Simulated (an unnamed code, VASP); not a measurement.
**Cross-check of BaO between VASP and the unnamed code**

Aim: how closely do two programs agree when they are given the same cell, functional and k mesh?

Method: plane waves, with VASP 6.6.1 beside it; single point at LDA, in the unnamed code.

The database entry behind the starting cell differs from later determinations by our own check (about 0.7 % short), so it need not match the best structure at ambient conditions.

**1. Starting point**

The structure is cubic, space group Fm-3m (No. 225). Conventional cell: a = 5.500 Å, b = 5.500 Å, c = 5.500 Å, α = 90.00°, β = 90.00°, γ = 90.00°. Nearest to O lie 6 Ba at 2.75 Å. Nearest to Ba lie 6 O at 2.75 Å. Farther neighbours and most contacts between anions are not listed.

**2. The unnamed code: single point, LDA**

The unnamed code runs on its default PAW (the set named soft_2) files.

A single point gives forces, pressure and levels at one fixed geometry, so differences don't come from the geometry; what else differs is listed under the comparison.

Input file input.yaml:

```yaml
crystal:
  lattice:
    - [0.0, 0.0, 5.5]
    - [5.5, 0.0, 0.0]
    - [0.0, 5.5, 0.0]
  atoms:
    - { symbol: O, position: [0.5, 0.5, 0.5] }
    - { symbol: Ba, position: [0.0, 0.0, 0.0] }
    - { symbol: Ba, position: [0.0, 0.5, 0.5] }
    - { symbol: Ba, position: [0.5, 0.5, 0.0] }
    - { symbol: Ba, position: [0.5, 0.0, 0.5] }
    - { symbol: O, position: [0.5, 0.0, 0.0] }
    - { symbol: O, position: [0.0, 0.0, 0.5] }
    - { symbol: O, position: [0.0, 0.5, 0.0] }
hamiltonian:
  xc: lda
  pseudopotentials: { kind: paw }
kpoints:
  mp_grid: { grid: [4, 4, 4] }
scf:
  occupations: { method: gaussian, width: 0.05 }
  n_extra_bands: 6
output:
  forces: true
  stress: true
  eigenvalues: true
  write_density: true
  write_potential: true
  elf: true
  volumetric_format: npy
```

Run with:

```console
$ dft run input.yaml --threads 4 --pin off --max-ram 9216MiB --backend cpu --events-out ev --progress --plain --runs-dir out
```

Numbers of over 12 decimals in the logs are rounded to 6 here.

The log of the run:

```text
scf.n_extra_bands = 6 over 32 filled bands (N_el = 64.0): the run solves 38 bands
Engine: dft, x86_64-unknown-linux-gnu
Pseudopotentials: kind: paw
Pseudopotential: O, paw, valence charge 6, recommended cutoff 420 eV (normal), O.paw
Pseudopotential: Ba, paw, valence charge 10, recommended cutoff 420 eV (normal), Ba.paw
Functional definition: SPW92
  exchange = slater_x
  correlation = pw_c
Crystal: 8 atoms, lattice volume = 166.375 Å³
Basis set: ecut = 420 eV, 3239 PW (Γ)
Bands: 38, of which v1, the nominal top of the filled ones, is band 32 counted from 1 (31 counted from 0)
Symmetry: 192 space group operations
Space group: Fm-3m (ITA 225), of the structure as read, at distance tolerance 5.5e-5 Å
k-points: 10 of 64
Non-local potential: O, projectors of the file, l = 0: 2, l = 1: 2, l = 2: 1
Non-local potential: Ba, projectors of the file, l = 0: 3, l = 1: 2, l = 2: 2, l = 3: 2
PAW form: soft (Blöchl's): semilocal exchange-correlation on the pseudo side does not see the compensation charge
PAW frozen core: O, regenerated for the run's functional, and the local potential with it (the file was generated under x = pbe(κ = 0.804, μ = 0.219515), c = pbe(β = 0.066725))
PAW frozen core: Ba, regenerated for the run's functional, and the local potential with it (the file was generated under x = pbe(κ = 0.804, μ = 0.219515), c = pbe(β = 0.066725))
PAW one-centre angular grid: O, 110 points (default); XC on 64 Gauss nodes
PAW one-centre angular grid: Ba, 194 points (default); XC on 64 Gauss nodes
Initial density: superposition of atomic densities (neutral atoms: chi_scale 0, normalization atom), corrected by the library's trained network
Initial wavefunctions: pseudopotential atomic-orbital guess
Functional: x = slater, c = lda
SCF iter   1: F=—  HF=-25350.431947 eV  |F-HF|=—  |Δ(HF+E_count)|=         —  Δρ=1.51e-2  dr2=4.18e-1  ethr=1.77e-3  ⟨swp⟩=12.1  Hψ=2092  notcnv=0
preconditioner: auto → Resta (q_TF=auto, 2.327 Å⁻¹)  ε∞=4.6  [insulator: Δε(μ)=1.573 eV  Ē_g=11.359 eV  σ=0.050 eV  W_gap=1.00  n_scr=32 (ndim 8)  ℏωp=21.5 eV  f_vac=0.000  D(μ)=0.00/eV (n_scr^D=0)  ε∞_Penn≈4.6]
SCF iter   2: F=—  HF=-25350.365114 eV  |F-HF|=—  |Δ(HF+E_count)|=   6.68e-2  Δρ=8.62e-3  dr2=7.76e-2  ethr=6.53e-4  ⟨swp⟩=2.4  Hψ=710  notcnv=0  defer=16
SCF iter   3: F=—  HF=-25350.347960 eV  |F-HF|=—  |Δ(HF+E_count)|=   1.72e-2  Δρ=1.89e-3  dr2=3.58e-3  ethr=1.21e-4  ⟨swp⟩=2.1  Hψ=616  notcnv=0  defer=17
SCF iter   4: F=—  HF=-25350.347006 eV  |F-HF|=—  |Δ(HF+E_count)|=   9.54e-4  Δρ=2.24e-4  dr2=9.81e-5  ethr=5.60e-6  ⟨swp⟩=2.1  Hψ=589  notcnv=0  defer=17
SCF iter   5: F=—  HF=-25350.347006 eV  |F-HF|=—  |Δ(HF+E_count)|=   6.86e-7  Δρ=4.45e-5  dr2=2.37e-6  ethr=1.53e-7  ⟨swp⟩=2.7  Hψ=585  notcnv=0  defer=17
SCF iter   6: F=-25350.347007 eV  HF=-25350.347007 eV  |F-HF|=3.29e-8  |Δ(HF+E_count)|=   8.75e-7  Δρ=5.56e-6  dr2=4.29e-8  ethr=1.56e-10  ⟨swp⟩=13.2  Hψ=3179  notcnv=0
SCF 1 converged in 6 iterations: F = -25350.347007 eV  dr2 = 4.29e-8
  greatest PAW one-centre occupation: 0.956 electrons in one spin orbital (limit 2), on the Ba atom at site 4 (counted from 0), in its partial waves of l = 0
SCF converged after 6 iterations
Free energy (F): -25350.347007 eV
Harris-Foulkes:  -25350.347007 eV  (|F-HF|=3.29e-8)
Internal energy: -25350.347007 eV  (E = F + TS)
E sigma→0 (E₀):  -25350.347007 eV
Fermi energy:    9.401350 eV
--- Per-component energies (eV) ---
  E_band       = -61.847006
  E_kinetic    = 1375.534272
  E_local      = -2218.874854  (includes V_loc(G=0)·N_el)
  E_nonlocal   = 440.182222
  E_hartree    = 783.050608
  E_xc         = -964.716496
  E_vxc        = -925.570052  (∫ρ·V_xc dr)
  E_paw        = -20817.310339  (= ΣΔE_a)
  E_vpaw       = -299.235034  (= ΣTr[D̂ρ^β])
  E_aug_tail   = 0.009793  (compensation charges beyond the density's cutoff)
  E_ewald      = -3949.739961
  E_core_change = 1.517748  (= ΣΔE_core)
  E_smearing   = -0.000000  (= −TS)
  E_closure    = 0.000000  (closes the sum)
  Σ components = -25350.347007   (vs F -25350.347007, Δ=0.00e0)
--- Forces (eV/Å), atoms counted from 1 ---
  atom   1  O      0.00000000    -0.00000000     0.00000000
  atom   2  Ba     0.00000000    -0.00000000     0.00000000
  atom   3  Ba     0.00000000    -0.00000000    -0.00000000
  atom   4  Ba     0.00000000    -0.00000000    -0.00000000
  atom   5  Ba     0.00000000    -0.00000000     0.00000000
  atom   6  O      0.00000000    -0.00000000    -0.00000000
  atom   7  O      0.00000000    -0.00000000    -0.00000000
  atom   8  O      0.00000000    -0.00000000     0.00000000
  max |Σ_I F_I| component: 1.45e-28 eV/Å
--- Stress (GPa, compression-positive) ---
       -2.855943      -0.000000       0.000000
       -0.000000      -2.855943      -0.000000
        0.000000       0.000000      -2.855943
  P = ⅓ Tr σ = -2.8559 GPa (-28.559 kbar)
--- Band table (eV; the first three rows and the last of 10) ---
  k-point 0: bands = [... 28 lower, 8.2243, 8.4887, 8.4887, 8.4887, 10.3140, 10.3140, 10.3140, 11.9330, ... 2 higher]
  k-point 1: bands = [... 28 lower, 8.1837, 8.1837, 8.4072, 8.4072, 10.5659, 11.0651, 11.0651, 12.3832, ... 2 higher]
  k-point 2: bands = [... 28 lower, 8.2486, 8.2486, 8.2486, 8.2486, 11.2972, 11.2972, 12.8993, 12.8993, ... 2 higher]
  k-point 9: bands = [... 28 lower, 6.8856, 6.8856, 6.8856, 6.8856, 13.3732, 13.3732, 13.3732, 13.3732, ... 2 higher]
```

It took 1.2 s on 4 threads of Intel Xeon Platinum 8488C (Sapphire Rapids), shared host; peak memory 0.55 GiB.

In the SCF lines HF is the Harris–Foulkes energy and dr2 the Hartree energy of the density residual, in eV; the loop may stop once dr2 is under the threshold and the program's other checks hold. Hψ counts applications of the Hamiltonian.

The run ends at a pressure of -2.86 GPa.

**3. VASP: single point, LDA**

The same cell, functional (in two slightly different forms), mesh and smearing now go to VASP, with its own data sets and cutoff.

Lines of VASP's logs that name or quote its potential files are left out.

Input file INCAR:

```
SYSTEM = BaO
PREC = Accurate
ENCUT = 400
EDIFF = 1E-06
NELM = 100
ISMEAR = 0
SIGMA = 0.05
LREAL = .FALSE.
ALGO = Normal
GGA = CA
NBANDS = 40
LWAVE = .FALSE.
LCHARG = .FALSE.
KPAR = 8
ICORELEVEL = 1
```

Input file POSCAR:

```
BaO
1.0
    0.0000000000      0.0000000000      5.5000000000
    5.5000000000      0.0000000000      0.0000000000
    0.0000000000      5.5000000000      0.0000000000
O Ba O
1 4 3
Direct
    0.5000000000      0.5000000000      0.5000000000
    0.0000000000      0.0000000000      0.0000000000
    0.0000000000      0.5000000000      0.5000000000
    0.5000000000      0.5000000000      0.0000000000
    0.5000000000      0.0000000000      0.5000000000
    0.5000000000      0.0000000000      0.0000000000
    0.0000000000      0.0000000000      0.5000000000
    0.0000000000      0.5000000000      0.0000000000
```

Input file KPOINTS:

```
Automatic mesh
0
Gamma
4 4 4
0 0 0
```

PAW data sets: O, Ba_sv and O (PBE family, release 64).

Run with:

```console
$ mpirun -np 8 vasp_std
```

The log of the run:

```text
[banner, memory and clock lines left out]
running    8 mpi-ranks, on    1 nodes
 distrk:  each k-point on    1 cores,    8 groups
 distr:  one band on    1 cores,    1 groups

 POSCAR found type information on POSCAR O BaO
 POSCAR found :  3 types and       8 ions
|                                                                             |
|           W    W    AA    RRRRR   N    N  II  N    N   GGGG   !!!           |
|           W    W   A  A   R    R  NN   N  II  NN   N  G    G  !!!           |
|           W    W  A    A  R    R  N N  N  II  N N  N  G       !!!           |
|           W WW W  AAAAAA  RRRRR   N  N N  II  N  N N  G  GGG   !            |
|           WW  WW  A    A  R   R   N   NN  II  N   NN  G    G                |
|           W    W  A    A  R    R  N    N  II  N    N   GGGG   !!!           |
|                                                                             |
|     For optimal performance we recommend to set                             |
|       NCORE = 2 up to number-of-cores-per-socket                            |
|     NCORE specifies how many cores store one orbital (NPAR=cpu/NCORE).      |
|     This setting can greatly improve the performance of VASP for DFT.       |
|     The default, NCORE=1 might be grossly inefficient on modern             |
|     multi-core architectures or massively parallel machines. Do your        |
|     Unfortunately you need to use the default for GW and RPA                |
|     calculations (for HF NCORE is supported but not extensively tested      |
|     yet).                                                                   |
|                                                                             |

|                                                                             |
|               ----> ADVICE to this user running VASP <----                  |
|                                                                             |
|     You enforced a specific xc type in the INCAR file but a different       |
|     [... a line on the potential file left out ...]
|     I HOPE YOU KNOW WHAT YOU ARE DOING!                                     |
|                                                                             |

 LDA part: xc-table for (Slater(with rela. corr.)+CA(PZ))
 , standard interpolation
 POSCAR, INCAR and KPOINTS ok, starting setup
 FFT: planning ... GRIDC
 FFT: planning ... GRID_SOFT
 FFT: planning ... GRID
 WAVECAR not read
 entering main loop
       N       E                     dE             d eps       ncg     rms          rms(c)
DAV:   1     0.395435407860E+03    0.39544E+03   -0.27206E+04   800   0.121E+03
DAV:   2    -0.361455149884E+02   -0.43158E+03   -0.41138E+03  1192   0.271E+02
DAV:   3    -0.616060710242E+02   -0.25461E+02   -0.25266E+02   984   0.715E+01
DAV:   4    -0.623538917247E+02   -0.74782E+00   -0.74716E+00  1200   0.105E+01
DAV:   5    -0.623603693784E+02   -0.64777E-02   -0.64768E-02  1000   0.106E+00    0.181E+01
DAV:   6    -0.535621677351E+02    0.87982E+01   -0.62020E+01   928   0.305E+01    0.128E+01
DAV:   7    -0.529608520298E+02    0.60132E+00   -0.66768E+00   912   0.112E+01    0.484E+00
DAV:   8    -0.527589773648E+02    0.20187E+00   -0.48033E-01   960   0.354E+00    0.151E+00
DAV:   9    -0.527521536937E+02    0.68237E-02   -0.51482E-02  1160   0.908E-01    0.415E-01
DAV:  10    -0.527538471406E+02   -0.16934E-02   -0.12730E-02  1040   0.486E-01    0.203E-01
DAV:  11    -0.527527787009E+02    0.10684E-02   -0.42776E-03   960   0.251E-01    0.350E-02
DAV:  12    -0.527527992263E+02   -0.20525E-04   -0.33291E-04  1024   0.653E-02    0.853E-03
DAV:  13    -0.527528026045E+02   -0.33782E-05   -0.10647E-05  1064   0.145E-02    0.692E-03
DAV:  14    -0.527528025539E+02    0.50662E-07   -0.47388E-07   624   0.348E-03
   1 F= -.52752803E+02 E0= -.52752803E+02  d E =-.846430E-16
```

From OUTCAR (step 3):

```text
ion  position               nearest neighbor table
   1  0.500  0.500  0.500-   3 2.75   4 2.75   5 2.75   4 2.75   5 2.75   3 2.75
   2  0.000  0.000  0.000-   6 2.75   7 2.75   8 2.75   7 2.75   8 2.75   6 2.75   3 3.89   5 3.89
                             3 3.89   3 3.89   4 3.89   4 3.89   3 3.89   4 3.89   5 3.89   5 3.89
   3  0.000  0.500  0.500-   1 2.75   7 2.75   8 2.75   8 2.75   7 2.75   1 2.75   2 3.89   4 3.89
                             5 3.89   2 3.89   5 3.89   2 3.89   2 3.89   4 3.89   4 3.89   5 3.89
   4  0.500  0.500  0.000-   1 2.75   6 2.75   8 2.75   1 2.75   6 2.75   8 2.75   5 3.89   3 3.89
                             5 3.89   2 3.89   5 3.89   2 3.89   5 3.89   2 3.89   3 3.89   3 3.89
   5  0.500  0.000  0.500-   1 2.75   6 2.75   7 2.75   6 2.75   1 2.75   7 2.75   2 3.89   4 3.89
                             4 3.89   2 3.89   3 3.89   4 3.89   4 3.89   2 3.89   3 3.89   3 3.89
   6  0.500  0.000  0.000-   2 2.75   4 2.75   5 2.75   5 2.75   4 2.75   2 2.75
   7  0.000  0.000  0.500-   2 2.75   3 2.75   5 2.75   2 2.75   3 2.75   5 2.75
   8  0.000  0.500  0.000-   2 2.75   3 2.75   4 2.75   3 2.75   2 2.75   4 2.75

  LATTYP: Found a simple cubic cell.
 ALAT       =     5.5000000000

 Subroutine GETGRP returns: Found 48 space group operations
 (whereof 48 operations were pure point group operations)

The static configuration has the point symmetry O_h .

 Found     10 irreducible k-points:

   k-points           NKPTS =     10   k-points in BZ     NKDIM =     10   number of bands    NBANDS=     40

   dimension x,y,z NGX =    36 NGY =   36 NGZ =   36
   dimension x,y,z NGXF=    72 NGYF=   72 NGZF=   72

   ENCUT  =  400.0 eV  29.40 Ry    5.42 a.u.   8.97  8.97  8.97*2*pi/ulx,y,z

   NELECT =      64.0000    total number of electrons

 k-points in reciprocal lattice and weights: Automatic mesh
   0.00000000  0.00000000  0.00000000       0.016
   0.25000000  0.00000000  0.00000000       0.094
   0.50000000  0.00000000  0.00000000       0.047
   0.25000000  0.25000000  0.00000000       0.188
   0.50000000  0.25000000  0.00000000       0.188
   0.50000000  0.50000000  0.00000000       0.047
   0.25000000  0.25000000  0.25000000       0.125
   0.50000000  0.25000000  0.25000000       0.188
   0.50000000  0.50000000  0.25000000       0.094
   0.50000000  0.50000000  0.50000000       0.016

 the core state eigenenergies are
   1-  1s   -502.1763
   2-  1s -37239.4720  2s  -5876.9535  2p  -5268.1610  3s  -1232.4795  3p  -1037.4129
       3d   -754.3665  4s   -233.6031  4p   -170.7088  4d    -79.4462
   3-  1s -37239.4719  2s  -5876.9535  2p  -5268.1609  3s  -1232.4795  3p  -1037.4129
       3d   -754.3665  4s   -233.6031  4p   -170.7088  4d    -79.4462
   4-  1s -37239.4719  2s  -5876.9535  2p  -5268.1609  3s  -1232.4795  3p  -1037.4129
       3d   -754.3665  4s   -233.6031  4p   -170.7088  4d    -79.4462
   5-  1s -37239.4719  2s  -5876.9535  2p  -5268.1609  3s  -1232.4795  3p  -1037.4129
       3d   -754.3665  4s   -233.6031  4p   -170.7088  4d    -79.4462
   6-  1s   -502.1762
   7-  1s   -502.1762
   8-  1s   -502.1762

 E-fermi :   1.9357

 k-point     1 :       0.0000    0.0000    0.0000
  band No.  band energies     occupation
    ...
     28       1.4554      2.00000
     29       1.4554      2.00000
     30       1.6601      2.00000
     31       1.6601      2.00000
     32       1.6601      2.00000
     33       3.3993      0.00000
     34       3.3993      0.00000
     35       3.3993      0.00000
     36       5.0761      0.00000
     37       6.2406      0.00000
    ...

 k-point     2 :       0.2500    0.0000    0.0000
  band No.  band energies     occupation
    ...
     28       1.3792      2.00000
     29       1.3857      2.00000
     30       1.3857      2.00000
     31       1.5794      2.00000
     32       1.5794      2.00000
     33       3.6677      0.00000
     34       4.2023      0.00000
     35       4.2023      0.00000
     36       5.5444      0.00000
     37       5.7759      0.00000
    ...

 k-point     3 :       0.5000    0.0000    0.0000
  band No.  band energies     occupation
    ...
     28       1.2471      2.00000
     29       1.4276      2.00000
     30       1.4276      2.00000
     31       1.4276      2.00000
     32       1.4276      2.00000
     33       4.4402      0.00000
     34       4.4402      0.00000
     35       6.1394      0.00000
     36       6.1394      0.00000
     37       6.1394      0.00000
    ...

  Total       -3.6931940     -3.6931940     -3.6931940      0.0000000      0.0000000      0.0000000
  in kB      -35.5651495    -35.5651495    -35.5651495      0.0000000      0.0000000      0.0000000
  external PRESSURE =     -35.5651495 kB  Pullay stress =       0.0000000 kB

  energy-cutoff  :      400.00
  volume of cell :      166.38
      direct lattice vectors                 reciprocal lattice vectors
     0.000000000  0.000000000  5.500000000     0.000000000  0.000000000  0.181818182
     5.500000000  0.000000000  0.000000000     0.181818182  0.000000000  0.000000000
     0.000000000  5.500000000  0.000000000     0.000000000  0.181818182  0.000000000

 POSITION                                       TOTAL-FORCE (eV/Angst)
 -----------------------------------------------------------------------------------
      2.75000      2.75000      2.75000         0.000000      0.000000      0.000000
      0.00000      0.00000      0.00000         0.000000      0.000000      0.000000
      2.75000      2.75000      0.00000         0.000000      0.000000      0.000000
      2.75000      0.00000      2.75000         0.000000      0.000000      0.000000
      0.00000      2.75000      2.75000         0.000000      0.000000      0.000000
      0.00000      0.00000      2.75000         0.000000      0.000000      0.000000
      0.00000      2.75000      0.00000         0.000000      0.000000      0.000000
      2.75000      0.00000      0.00000         0.000000      0.000000      0.000000
 -----------------------------------------------------------------------------------
    total drift:                                0.000000     -0.000000      0.000000

  FREE ENERGIE OF THE ION-ELECTRON SYSTEM (eV)
  ---------------------------------------------------
  free  energy   TOTEN  =       -52.7528025539 eV

  energy  without entropy=      -52.7528025539  energy(sigma->0) =      -52.75280255

[... 3 further parts left out ...]
```

The gap is read on the k-mesh alone, so it is an upper bound where the band edges lie off the mesh. These are scalar-relativistic Kohn-Sham levels of the ground state, with no core hole, so they are not binding energies. Harder data sets than Ba_sv exist (the GW ones), and pressures, volumes and forces can shift noticeably with them. The PAW data sets were made with PBE, though LDA sets exist; this is a small mismatch.

**4. Comparison**

Known differences besides the PAW data sets themselves: the two LDA forms differ slightly; the cutoff is 420 eV in the unnamed code and 400 eV in VASP; the unnamed code makes its cores anew for this functional, VASP keeps those of its PBE data sets. Total energies have different zeros and are not compared.

Both answers:

```csv
quantity,unnamed code,VASP,difference
pressure (GPa),-2.86,-3.56,+0.70
gap on the k mesh (eV),1.825,1.739,+0.086
```

The unnamed code's pressure holds a Pulay correction of 0.40 GPa; VASP's holds none.

**5. Further runs**

The difference is large enough to ask for its cause, so further runs change the set-up of one program at a time, as the table lists.

| run | difference in gap on the k mesh (eV) |
| --- | --- |
| as above | 0.086 |
| cores kept as stored, as VASP does, whose cores stay as stored | 0.080 |
| unnamed code's larger PAW set (cutoff 900 eV) | 0.090 |
| norm-conserving potentials (cutoff 1143 eV) | 0.100 |

Wall times of the further runs, in the table's order: the unnamed code 1 s, the unnamed code 3.4 s and the unnamed code 5.2 s, on 4 threads of Intel Xeon Platinum 8488C (Sapphire Rapids), shared host.

**6. Outcome**

| Property | Result |
| --- | --- |
| difference in gap on the k mesh (single point, LDA) | 0.086 eV |
| difference in pressure (single point, LDA) | 0.70 GPa |

The difference in gap on the k mesh is 0.086 eV (single point, LDA), beyond the 0.08 eV picked in this series as the mark of a large difference. For single point, LDA: no further run halves the difference in gap on the k mesh; only the unnamed code's side was varied, and the unnamed code's runs with other potentials lie closer to each other than to VASP, which for this quantity points to VASP's side; this was not tested here. How closely two codes agree says nothing of how well the functional describes the real material.

[Lines on the potential files, build, host, timing and source positions are cut from VASP's logs without a mark.]

[Logs are printed without paths, hosts, clocks, repeated set-up lines and the standing remarks that a program may print on its own settings, such as how far it seeks lower states.]

[Hosts, paths, dates, database ids (printed as entryN), source tags and the programs' standing remarks are cut or masked in the printed files.]
